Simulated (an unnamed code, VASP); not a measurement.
Given: the input of a run of the unnamed code on YbB2.

input.yaml

```yaml
crystal:
  lattice:
    - [3.2718257929, 0.0, 0.0]
    - [-1.6359128964, 2.8334842534, 0.0]
    - [0.0, 0.0, 3.7562126407]
  atoms:
    - { symbol: Yb, position: [0.0, 0.0, 0.0], spin: 1.0 }
    - { symbol: B, position: [0.6666666667, 0.3333333333, 0.5] }
    - { symbol: B, position: [0.3333333333, 0.6666666667, 0.5] }
hamiltonian:
  xc: pbe
  pseudopotentials: { kind: paw }
magnetization:
  spin_polarized: true
kpoints:
  mp_grid: { grid: [9, 9, 7] }
scf:
  occupations: { method: fermi_dirac, width: 0.05 }
output:
  forces: true
  stress: true
  eigenvalues: true
```

Potentials or basis: unnamed-code PAW.

The run is started by

```sh
$ dft run input.yaml --threads 2 --pin off --max-ram 5120MiB --backend cpu --events-out ev --progress --plain --runs-dir out
```

Set up the same calculation for VASP 6.6.1. Potentials there: VASP PAW PBE potentials, release 64 (Yb, B).

As run (the cutoff follows the program's own potentials):

Contents of INCAR:

```
PREC = Accurate
ENCUT = 520
EDIFF = 1E-7
ISMEAR = -1
SIGMA = 0.05
LREAL = False
LASPH = True
NELM = 150
ALGO = Normal
ISIF = 2
LWAVE = False
LCHARG = False
ISPIN = 2
MAGMOM = 1 0 0
LORBIT = 11
LMAXMIX = 6
GGA = PE
NBANDS = 26
```

File KPOINTS:

```
regular mesh
0
Gamma
  9 9 7
```

Contents of POSCAR:

```
YbB2
1.0
    3.2718257929      0.0000000000      0.0000000000
   -1.6359128964      2.8334842534      0.0000000000
    0.0000000000      0.0000000000      3.7562126407
Yb B
1 2
Direct
    0.0000000000      0.0000000000      0.0000000000
    0.6666666667      0.3333333333      0.5000000000
    0.3333333333      0.6666666667      0.5000000000
```

Potentials or basis: VASP PAW PBE potentials, release 64 (Yb, B).

Command:

```sh
$ cat potpaw_PBE.64/Yb/POTCAR potpaw_PBE.64/B/POTCAR > POTCAR
$ mpirun -np 1 vasp_std > vasp.out
```

Both were run:

|  | VASP | unnamed code | unnamed code less VASP |
| --- | --- | --- | --- |
| gap on the k mesh at the Fermi level (eV) | none | none | - |
| pressure (GPa) | -0.4 | -0.7 | -0.30 |
| largest component of the traceless stress (GPa) | 5.68 | 5.61 | -0.073 |
| net moment per atom (μB) | 0.00 | 0.00 | 0.000 |

A gap of «none» marks a metal or a gap that the smearing closes.

Caveats: spin-orbit coupling is left out, which moves the levels of the heavy elements; without U or exact exchange the f levels are misplaced, which can close gaps and shift moments and volumes; the starting moments weren't kept (unnamed code). The state reached can hang on the start; a lower one may exist.

How long it took:

- unnamed code: 8.7 s of wall time on 2 threads of an Intel Xeon at 2.7 GHz, started by `dft run input.yaml --threads 2 --pin off --max-ram 5120MiB --backend cpu --events-out ev --progress --plain --runs-dir out`.

Each run was timed once on a shared host, so it is rough. A run may also have computed things that aren't shown. The unnamed code was a development build. These times show the scale of the cost.
